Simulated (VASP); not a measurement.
# SnPt3 (Pm-3m) in VASP: single point with PBEsol

Aim: the single point of SnPt3 with PBEsol.

All numbers are computed with VASP 6.6.1; they aren't measurements. Logs are shortened: lines on timing, memory, paths and dates and some standing lists are left out, and cuts for length are marked.

### 1 The cell of the first run

Symmetry: Pm-3m, No. 221, cubic system. The conventional cell has a = 4.006 Å, b = 4.006 Å, c = 4.006 Å, α = 90.00°, β = 90.00°, γ = 90.00°. Sn (site symmetry m-3m) has 12 Pt at 2.83 Å within 3.7 Å. Pt (site symmetry 4/mmm) has 4 Sn at 2.83 Å and 8 Pt at 2.83 Å within 3.7 Å.

### 2 Single point, PBEsol

Contents of POSCAR:

```
SnPt3
1.0
    4.0062367240      0.0000000000      0.0000000000
    0.0000000000      4.0062367240      0.0000000000
    0.0000000000      0.0000000000      4.0062367240
Sn Pt
1 3
Direct
    0.0000000000      0.0000000000      0.0000000000
    0.0000000000      0.5000000000      0.5000000000
    0.5000000000      0.0000000000      0.5000000000
    0.5000000000      0.5000000000      0.0000000000
```

Contents of INCAR.step1:

```
SYSTEM = SnPt3
PREC = Accurate
ENCUT = 400
EDIFF = 1E-6
ISMEAR = 0
SIGMA = 0.1
LREAL = .False.
LASPH = .True.
NELM = 120
ALGO = Normal
ISIF = 2
LWAVE = .False.
LCHARG = .True.
LMAXMIX = 4
GGA = PS
NBANDS = 30
GGA_COMPAT = .False.
NEDOS = 2001
LORBIT = 11
```

Contents of KPOINTS.step1:

```
Automatic mesh
0
Gamma
  10 10 10
  0 0 0
```

Contents of INCAR.step2:

```
SYSTEM = SnPt3
PREC = Accurate
ENCUT = 400
EDIFF = 1E-6
ISMEAR = -5
SIGMA = 0.1
LREAL = .False.
LASPH = .True.
NELM = 120
ALGO = Normal
ISIF = 2
LWAVE = .False.
LCHARG = .False.
LMAXMIX = 4
GGA = PS
LORBIT = 11
NEDOS = 1001
ICHARG = 11
GGA_COMPAT = .False.
```

Contents of KPOINTS.step2:

```
Automatic mesh
0
Gamma
  15 15 15
  0 0 0
```

Potentials or basis: VASP PAW PBE potentials, release 64 (Sn_d, Pt).

On the command line:

```sh
> cat potpaw_PBE.64/Sn_d/POTCAR potpaw_PBE.64/Pt/POTCAR > POTCAR
> cp INCAR.step1 INCAR
> cp KPOINTS.step1 KPOINTS
> mpirun -np 1 vasp_std > vasp.out
> cp INCAR.step2 INCAR
> cp KPOINTS.step2 KPOINTS
> mpirun -np 1 vasp_std > vasp.out
```

OUTCAR:

```text
SYSTEM = SnPt3
   PREC = Accurate
   ENCUT = 400
   EDIFF = 1E-6
   ISMEAR = -5
   LREAL = .False.
   LASPH = .True.
   NELM = 120
   ISIF = 2
   GGA = PS
   LORBIT = 11
   ICHARG = 11

 ion  position               nearest neighbor table
   1  0.000  0.000  0.000-   2 2.83   3 2.83   4 2.83   2 2.83   3 2.83   2 2.83   4 2.83   2 2.83
                             3 2.83   4 2.83   3 2.83   4 2.83
   2  0.000  0.500  0.500-   1 2.83   3 2.83   4 2.83   1 2.83   4 2.83   1 2.83   3 2.83   1 2.83
                             3 2.83   4 2.83   4 2.83   3 2.83
   3  0.500  0.000  0.500-   1 2.83   2 2.83   4 2.83   1 2.83   4 2.83   2 2.83   4 2.83   4 2.83
                             1 2.83   2 2.83   1 2.83   2 2.83
   4  0.500  0.500  0.000-   1 2.83   2 2.83   3 2.83   2 2.83   3 2.83   1 2.83   3 2.83   3 2.83
                             1 2.83   2 2.83   2 2.83   1 2.83

  LATTYP: Found a simple cubic cell.
 ALAT       =     4.0062367240

  Lattice vectors:

 A1 = (   4.0062367240,   0.0000000000,   0.0000000000)
 A2 = (   0.0000000000,   4.0062367240,   0.0000000000)
 A3 = (   0.0000000000,   0.0000000000,   4.0062367240)

Analysis of symmetry for initial positions (statically):
=====================================================================
 Subroutine PRICEL returns:
 Original cell was already a primitive cell.

 Routine SETGRP: Setting up the symmetry group for a
 simple cubic supercell.

 Subroutine GETGRP returns: Found 48 space group operations
 (whereof 48 operations were pure point group operations)
 out of a pool of 48 trial point group operations.

The static configuration has the point symmetry O_h .

Analysis of symmetry for dynamics (positions and initial velocities):
=====================================================================
 Subroutine PRICEL returns:
 Original cell was already a primitive cell.

 Routine SETGRP: Setting up the symmetry group for a
 simple cubic supercell.

 Subroutine GETGRP returns: Found 48 space group operations
 (whereof 48 operations were pure point group operations)
 out of a pool of 48 trial point group operations.

The dynamic configuration has the point symmetry O_h .

 Subroutine INISYM returns: Found 48 space group operations
 (whereof 48 operations are pure point group operations),
 and found     1 'primitive' translations

----------------------------------------------------------------------------------------

                                     Primitive cell

  volume of cell :      64.2998

  direct lattice vectors                    reciprocal lattice vectors
     4.006236724  0.000000000  0.000000000     0.249610812  0.000000000  0.000000000
     0.000000000  4.006236724  0.000000000     0.000000000  0.249610812  0.000000000
     0.000000000  0.000000000  4.006236724     0.000000000  0.000000000  0.249610812

  length of vectors
     4.006236724  4.006236724  4.006236724     0.249610812  0.249610812  0.249610812

  position of ions in fractional coordinates (direct lattice)
     0.000000000  0.000000000  0.000000000
     0.000000000  0.500000000  0.500000000
     0.500000000  0.000000000  0.500000000
     0.500000000  0.500000000  0.000000000

  ion indices of the primitive-cell ions
   primitive index   ion index
                 1           1
                 2           2
                 3           3
                 4           4

----------------------------------------------------------------------------------------

 KPOINTS: Automatic mesh

Automatic generation of k-mesh.
 Grid dimensions read from file:
 generate k-points for:   15   15   15

 Generating k-lattice:

  Cartesian coordinates                     Fractional coordinates (reciprocal lattice)
     0.016640721  0.000000000  0.000000000     0.066666667  0.000000000  0.000000000
     0.000000000  0.016640721  0.000000000     0.000000000  0.066666667  0.000000000
     0.000000000  0.000000000  0.016640721     0.000000000  0.000000000  0.066666667

  Length of vectors
     0.016640721  0.016640721  0.016640721

  Shift w.r.t. Gamma in fractional coordinates (k-lattice)
     0.000000000  0.000000000  0.000000000

 TETIRR: Found   1667 inequivalent tetrahedra from    20250

 Subroutine IBZKPT returns following result:
 ===========================================

 Found    120 irreducible k-points:

 Following reciprocal coordinates:
            Coordinates               Weight
  0.000000  0.000000  0.000000      1.000000
  0.066667  0.000000  0.000000      6.000000
  0.133333  0.000000  0.000000      6.000000
  0.200000  0.000000  0.000000      6.000000
  0.266667  0.000000  0.000000      6.000000
  0.333333  0.000000  0.000000      6.000000
[... 16 lines left out ...]
  0.266667  0.200000  0.000000     24.000000
  0.333333  0.200000  0.000000     24.000000
 [... further k-points ...]
   k-points           NKPTS =    120   k-points in BZ     NKDIM =    120   number of bands    NBANDS=     26
   number of dos      NEDOS =   1001   number of ions     NIONS =      4
   total plane-waves  NPLWV =  21952
   dimension x,y,z NGX =    28 NGY =   28 NGZ =   28
   dimension x,y,z NGXF=    56 NGYF=   56 NGZF=   56
   ions per type =               1   3
   NGX,Y,Z   is equivalent  to a cutoff of  11.62, 11.62, 11.62 a.u.
   NGXF,Y,Z  is equivalent  to a cutoff of  23.24, 23.24, 23.24 a.u.
 SYSTEM =  SnPt3
   PREC   = accura    normal or accurate (medium, high low for compatibility)
   ISTART =      0    job   : 0-new  1-cont  2-samecut
   ICHARG =     11    charge: 1-file 2-atom 10-const
   ISPIN  =      1    spin polarized calculation?
   LNONCOLLINEAR =      F non collinear calculations
   LSORBIT =      F    spin-orbit coupling
   LASPH  =      T    aspherical Exc in radial PAW
   ENCUT  =  400.0 eV  29.40 Ry    5.42 a.u.   6.53  6.53  6.53*2*pi/ulx,y,z
   NELM   =    120;   NELMIN=  2; NELMDL=  0     # of ELM steps
   EDIFF  = 0.1E-05   stopping-criterion for ELM
   LREAL  =      F    real-space projection
   EDIFFG = 0.1E-04   stopping-criterion for IOM
   NSW    =      0    number of steps for IOM
   IBRION =     -1    ionic relax: 0-MD 1-quasi-New 2-CG
   NFREE  =      0    steps in history (QN), initial steepest desc. (CG)
   ISIF   =      2    stress and relaxation
   ISYM   =      2    0-nonsym 1-usesym 2-fastsym
   POTIM  = 0.5000    time-step for ionic-motion
   TEBEG  =    0.0;   TEEND  =   0.0 temperature during run
   PSTRESS=    0.0 pullay stress
   NELECT =      44.0000    total number of electrons
   NUPDOWN=      -1.0000    fix difference up-down
   EMIN   =  10.00;   EMAX   =-10.00  energy-range for DOS
   EFERMI =   0.00;   METHOD = LEGACY
   ISMEAR =    -5;   SIGMA  =   0.10  broadening in eV -4-tet -1-fermi 0-gaus
   EFERMI_NEDOS =   21; number of points for ismear=-14 and -15
   IALGO  =     38    algorithm
   IMIX   =      4    mixing-type and parameters
     AMIX     =   0.40;   BMIX     =  1.00
     AMIX_MAG =   1.60;   BMIX_MAG =  1.00
  volume/ion in A,a.u.               =      16.07       108.48
  Fermi-wavevector in a.u.,A,eV,Ry     =   1.442633  2.726181 28.316298  2.081189
  Thomas-Fermi vector in A             =   2.561131
   LORBIT       =     11    0 simple, 1 ext, 2 COOP (PROOUT), +10 PAW based schemes
   GGA     = PS    functional components
   LHFCALC =     F    Hartree Fock is set to
   AEXX    =    0.0000 exact exchange contribution
   IVDW    =     0    specifies the selected vdW correction
   LEPSILON=     F    determine dielectric tensor
   LRPA    =     F    only Hartree local field effects (RPA)
 non-spin polarized calculation
 Fermi weights with tetrahedron method with Bloechl corrections
  energy-cutoff  :      400.00
  volume of cell :       64.30
 maximum number of plane-waves:      1201
 NGX is ok and might be reduce to    28

 number of electron      44.0000004 magnetization

 Free energy of the ion-electron system (eV)
  ---------------------------------------------------
  ext. energy  EPLUGINS =         0.00000000
  ---------------------------------------------------
  free energy    TOTEN  =       -26.72825339 eV

  energy without entropy =      -26.72825339  energy(sigma->0) =      -26.72825339

 E-fermi :  11.7375     XC(G=0): -13.2246

 val. band max:       11.7616639561   @ k =   0.4000   0.0667   0.0000
 cond. band min:      11.7316178584   @ k =   0.4667   0.4667   0.3333
 fundamental gap:     -0.0300460978
 Fermi energy:        11.7374575992

 k-point     1 :       0.0000    0.0000    0.0000
  band No.  band energies     occupation
      1     -10.1486      2.00000
      2     -10.1486      2.00000
      3     -10.1328      2.00000
      4     -10.1328      2.00000
      5     -10.1328      2.00000
      6      -0.3041      2.00000
[... 18 lines left out ...]
     25      14.6370      0.00000
     26      17.9316      0.00000

 k-point     2 :       0.0667    0.0000    0.0000
  band No.  band energies     occupation
      1     -10.1479      2.00000
      2     -10.1467      2.00000
      3     -10.1327      2.00000
      4     -10.1322      2.00000
      5     -10.1322      2.00000
      6      -0.2540      2.00000
[... 18 lines left out ...]
     25      14.7914      0.00000
     26      17.7885      0.00000

 k-point     3 :       0.1333    0.0000    0.0000
  band No.  band energies     occupation
      1     -10.1460      2.00000
      2     -10.1414      2.00000
      3     -10.1323      2.00000
      4     -10.1304      2.00000
      5     -10.1304      2.00000
      6      -0.1048      2.00000
[... 572 lines left out ...]
 k-point    23 :       0.2667    0.2000    0.0000
  band No.  band energies     occupation
      1     -10.1355      2.00000
      2     -10.1268      2.00000
      3     -10.1242      2.00000
      4     -10.1238      2.00000
      5     -10.1158      2.00000
      6       0.8740      2.00000
[... 18 lines left out ...]
     25      14.7420      0.00000
     26      17.1170      0.00000

 k-point    24 :       0.3333    0.2000    0.0000
  band No.  band energies     occupation
      1     -10.1331      2.00000
      2     -10.1264      2.00000
      3     -10.1235      2.00000
      4     -10.1216      2.00000
      5     -10.1079      2.00000
      6       1.2514      2.00000
[... 18 lines left out ...]
     25      14.9682      0.00000
     26      16.6212      0.00000

 [... further k-points ...]

------------------------ aborting loop because EDIFF is reached ----------------------------------------

  FORCE on cell =-STRESS in cart. coord.  units (eV):
  Direction    XX          YY          ZZ          XY          YZ          ZX
  --------------------------------------------------------------------------------------
  -------------------------------------------------------------------------------------
  Total        0.0031341      0.0031341      0.0031341      0.0000000      0.0000000     -0.0000000
  in kB        0.0780936      0.0780936      0.0780936      0.0000000      0.0000000     -0.0000000
  external PRESSURE =       0.0780936 kB  Pullay stress =       0.0000000 kB

 VOLUME and BASIS-vectors are now :
 -----------------------------------------------------------------------------
  energy-cutoff  :      400.00
  volume of cell :       64.30
      direct lattice vectors                 reciprocal lattice vectors
     4.006236724  0.000000000  0.000000000     0.249610812  0.000000000  0.000000000
     0.000000000  4.006236724  0.000000000     0.000000000  0.249610812  0.000000000
     0.000000000  0.000000000  4.006236724     0.000000000  0.000000000  0.249610812

 POSITION                                       TOTAL-FORCE (eV/Angst)
 -----------------------------------------------------------------------------------
      0.00000      0.00000      0.00000         0.000000      0.000000      0.000000
      0.00000      2.00312      2.00312         0.000000      0.000000      0.000000
      2.00312      0.00000      2.00312         0.000000      0.000000      0.000000
      2.00312      2.00312      0.00000         0.000000      0.000000      0.000000
 -----------------------------------------------------------------------------------
    total drift:                                0.000000      0.000000      0.000000

  FREE ENERGIE OF THE ION-ELECTRON SYSTEM (eV)
  ---------------------------------------------------
  free  energy   TOTEN  =       -26.7282533864 eV

  energy  without entropy=      -26.7282533864  energy(sigma->0) =      -26.72825339

 total charge

# of ion       s       p       d       tot
------------------------------------------
    1        1.063   1.105  10.148  12.316
    2        0.604   0.565   8.168   9.338
    3        0.604   0.565   8.168   9.338
    4        0.604   0.565   8.168   9.338
--------------------------------------------------
tot          2.877   2.801  34.653  40.330
```

Run time: 2.5 min. Hardware: 1 thread of Intel Xeon 8481C, shared host; peak memory 0.24 GiB.

Results:

- Valence electrons inside the program's atomic spheres: Sn 12.32; Pt 9.34

Caveat: the PAW data sets were made with another functional, which shifts forces and pressure a little; spin-orbit coupling is left out, which moves the levels of the heavy elements.
